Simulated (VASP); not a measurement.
# YHg (Pm-3m) in VASP: further runs, part 2 of 2

VASP 6.6.1. The steps go on from the part before.

**4. Single point, PBE**

This run uses another cell than the first one, of 25.12 Å³/atom, 0.970 times its volume.

Contents of INCAR:

```
SYSTEM = YHg
PREC     = Accurate       ! precision mode
ENCUT    = 520            ! plane-wave cutoff, eV
EDIFF    = 1E-6           ! SCF threshold, eV
ISMEAR   = 0              ! smearing method
SIGMA    = 0.1            ! smearing width, eV
LREAL    = .False.        ! projectors in reciprocal space
LASPH    = .True.         ! aspherical terms in the spheres
NELM     = 100            ! most SCF steps
ALGO     = Normal         ! electronic algorithm
ISIF     = 2              ! what is computed and relaxed
LWAVE    = .False.        ! write WAVECAR
LCHARG   = .False.        ! write CHGCAR
GGA      = PE             ! functional
NBANDS   = 18             ! bands
```

Contents of KPOINTS:

```
Automatic mesh
0
Gamma
  12 12 12
  0 0 0
```

Contents of POSCAR:

```
YHg
1.0
    3.6897589580      0.0000000000      0.0000000000
    0.0000000000      3.6897589580      0.0000000000
    0.0000000000      0.0000000000      3.6897589580
Y Hg
1 1
Direct
    0.5000000000      0.5000000000      0.5000000000
    0.0000000000      0.0000000000      0.0000000000
```

Potentials or basis: VASP PAW PBE potentials, release 64 (Y_sv, Hg).

On the command line:

```bash
cat potpaw_PBE.64/Y_sv/POTCAR potpaw_PBE.64/Hg/POTCAR > POTCAR
mpirun -np 1 vasp_std > vasp.out
```

OUTCAR:

```text
SYSTEM = YHg
   PREC = Accurate
   ENCUT = 520
   EDIFF = 1E-6
   ISMEAR = 0
   LREAL = .False.
   LASPH = .True.
   NELM = 100
   ISIF = 2
   GGA = PE

 ion  position               nearest neighbor table
   1  0.500  0.500  0.500-   2 3.20   2 3.20   2 3.20   2 3.20   2 3.20   2 3.20   2 3.20   2 3.20

   2  0.000  0.000  0.000-   1 3.20   1 3.20   1 3.20   1 3.20   1 3.20   1 3.20   1 3.20   1 3.20

  LATTYP: Found a simple cubic cell.
 ALAT       =     3.6897589580

  Lattice vectors:

 A1 = (   3.6897589580,   0.0000000000,   0.0000000000)
 A2 = (   0.0000000000,   3.6897589580,   0.0000000000)
 A3 = (   0.0000000000,   0.0000000000,   3.6897589580)

Analysis of symmetry for initial positions (statically):
=====================================================================
 Subroutine PRICEL returns:
 Original cell was already a primitive cell.

 Routine SETGRP: Setting up the symmetry group for a
 simple cubic supercell.

 Subroutine GETGRP returns: Found 48 space group operations
 (whereof 48 operations were pure point group operations)
 out of a pool of 48 trial point group operations.

The static configuration has the point symmetry O_h .

Analysis of symmetry for dynamics (positions and initial velocities):
=====================================================================
 Subroutine PRICEL returns:
 Original cell was already a primitive cell.

 Routine SETGRP: Setting up the symmetry group for a
 simple cubic supercell.

 Subroutine GETGRP returns: Found 48 space group operations
 (whereof 48 operations were pure point group operations)
 out of a pool of 48 trial point group operations.

The dynamic configuration has the point symmetry O_h .

 Subroutine INISYM returns: Found 48 space group operations
 (whereof 48 operations are pure point group operations),
 and found     1 'primitive' translations

----------------------------------------------------------------------------------------

                                     Primitive cell

  volume of cell :      50.2336
[... 110 lines left out ...]
  volume/ion in A,a.u.               =      25.12       169.50
  Fermi-wavevector in a.u.,A,eV,Ry     =   1.261787  2.384432 21.661930  1.592107
  Thomas-Fermi vector in A             =   2.395229
   LORBIT       =      0    0 simple, 1 ext, 2 COOP (PROOUT), +10 PAW based schemes
   GGA     = PE    functional components
   LHFCALC =     F    Hartree Fock is set to
   AEXX    =    0.0000 exact exchange contribution
   IVDW    =     0    specifies the selected vdW correction
   LEPSILON=     F    determine dielectric tensor
   LRPA    =     F    only Hartree local field effects (RPA)
 non-spin polarized calculation
 Gauss-broadening in eV      SIGMA  =   0.10
  energy-cutoff  :      520.00
  volume of cell :       50.23
 maximum number of plane-waves:      1376
 NGX is ok and might be reduce to    28
   NGX = 13   NGY = 13   NGZ = 13

 number of electron      23.0000005 magnetization

 Free energy of the ion-electron system (eV)
  ---------------------------------------------------
  ext. energy  EPLUGINS =         0.00000000
  ---------------------------------------------------
  free energy    TOTEN  =        -7.65646002 eV

  energy without entropy =       -7.64623855  energy(sigma->0) =       -7.65134928

 E-fermi :   4.0106     XC(G=0): -10.5791

 val. band max:        4.0028319759   @ k =   0.3333   0.2500   0.0833
 cond. band min:       4.0247448729   @ k =   0.1667   0.0833   0.0833
 fundamental gap:      0.0219128970
 Fermi energy:         4.0105767893

 k-point     1 :       0.0000    0.0000    0.0000
  band No.  band energies     occupation
      1     -39.2372      2.00000
      2     -19.1145      2.00000
      3     -19.1145      2.00000
      4     -19.1145      2.00000
      5      -3.9458      2.00000
      6      -3.7413      2.00000
[... 481 lines left out ...]
      5      -3.6548      2.00000
      6      -3.5820      2.00000
[... 10 lines left out ...]
     17       9.6197      0.00000
     18      11.1891      0.00000

 [... further k-points ...]

------------------------ aborting loop because EDIFF is reached ----------------------------------------

  FORCE on cell =-STRESS in cart. coord.  units (eV):
  Direction    XX          YY          ZZ          XY          YZ          ZX
  --------------------------------------------------------------------------------------
  -------------------------------------------------------------------------------------
  Total        0.6574761      0.6574761      0.6574761      0.0000000     -0.0000000     -0.0000000
  in kB       20.9699098     20.9699098     20.9699098      0.0000000     -0.0000000     -0.0000000
  external PRESSURE =      20.9699098 kB  Pullay stress =       0.0000000 kB

 VOLUME and BASIS-vectors are now :
 -----------------------------------------------------------------------------
  energy-cutoff  :      520.00
  volume of cell :       50.23
      direct lattice vectors                 reciprocal lattice vectors
     3.689758958  0.000000000  0.000000000     0.271020414  0.000000000  0.000000000
     0.000000000  3.689758958  0.000000000     0.000000000  0.271020414  0.000000000
     0.000000000  0.000000000  3.689758958     0.000000000  0.000000000  0.271020414

 POSITION                                       TOTAL-FORCE (eV/Angst)
 -----------------------------------------------------------------------------------
      1.84488      1.84488      1.84488         0.000000      0.000000      0.000000
      0.00000      0.00000      0.00000         0.000000      0.000000      0.000000
 -----------------------------------------------------------------------------------
    total drift:                               -0.000000      0.000000      0.000000

  FREE ENERGIE OF THE ION-ELECTRON SYSTEM (eV)
  ---------------------------------------------------
  free  energy   TOTEN  =        -7.6564600179 eV

  energy  without entropy=       -7.6462385471  energy(sigma->0) =       -7.65134928
```

Run time: 47 s. Hardware: 1 thread of Intel Xeon Platinum 8488C (Sapphire Rapids), shared host; peak memory 0.23 GiB.

Results:

* Free energy: -7.6565 eV
* Pressure: 2.1 GPa
* Band gap on the k mesh: none (metal or under the smearing width)

Levels at points of the mesh, in eV from the Fermi level:
```
           k point  band 9  band 10  band 11  band 12  band 13  band 14  band 15  band 16
(0.00, 0.00, 0.00)   -7.18    -7.18     0.24     0.24     3.75     3.75     3.75     4.45
(0.50, 0.00, 0.00)   -7.12    -4.98    -3.62     0.02     1.04     1.04     3.52     4.73
(0.50, 0.50, 0.00)   -6.78    -4.52    -0.54    -0.54     0.50     2.82     2.82     4.69
(0.50, 0.50, 0.50)   -6.77    -1.98    -1.98    -1.98    -1.90     4.81     4.81     5.36
```

The run has no spin-orbit coupling, so splittings on Hg are missing.

**5. Summary**

| cell | k mesh | dipole correction | gap on the mesh (eV) | pressure (GPa) |
| --- | --- | --- | --- | --- |
| clean slab, lower half held | 8 × 6 × 1 | yes | none | - |
| Pm-3m, 25.89 Å³/atom | 12 × 12 × 12 | no | none | 0.0 |
| Pm-3m, 25.12 Å³/atom | 12 × 12 × 12 | no | none | 2.1 |

Alike in all rows: task single point; level PBE; potentials or basis VASP PAW PBE potentials, release 64 (Y_sv, Hg); no spin polarisation; cutoff (eV) 520; smearing gaussian 0.1 eV.

Total energies depend on the potentials used, so only differences within one code and one set of settings carry meaning.
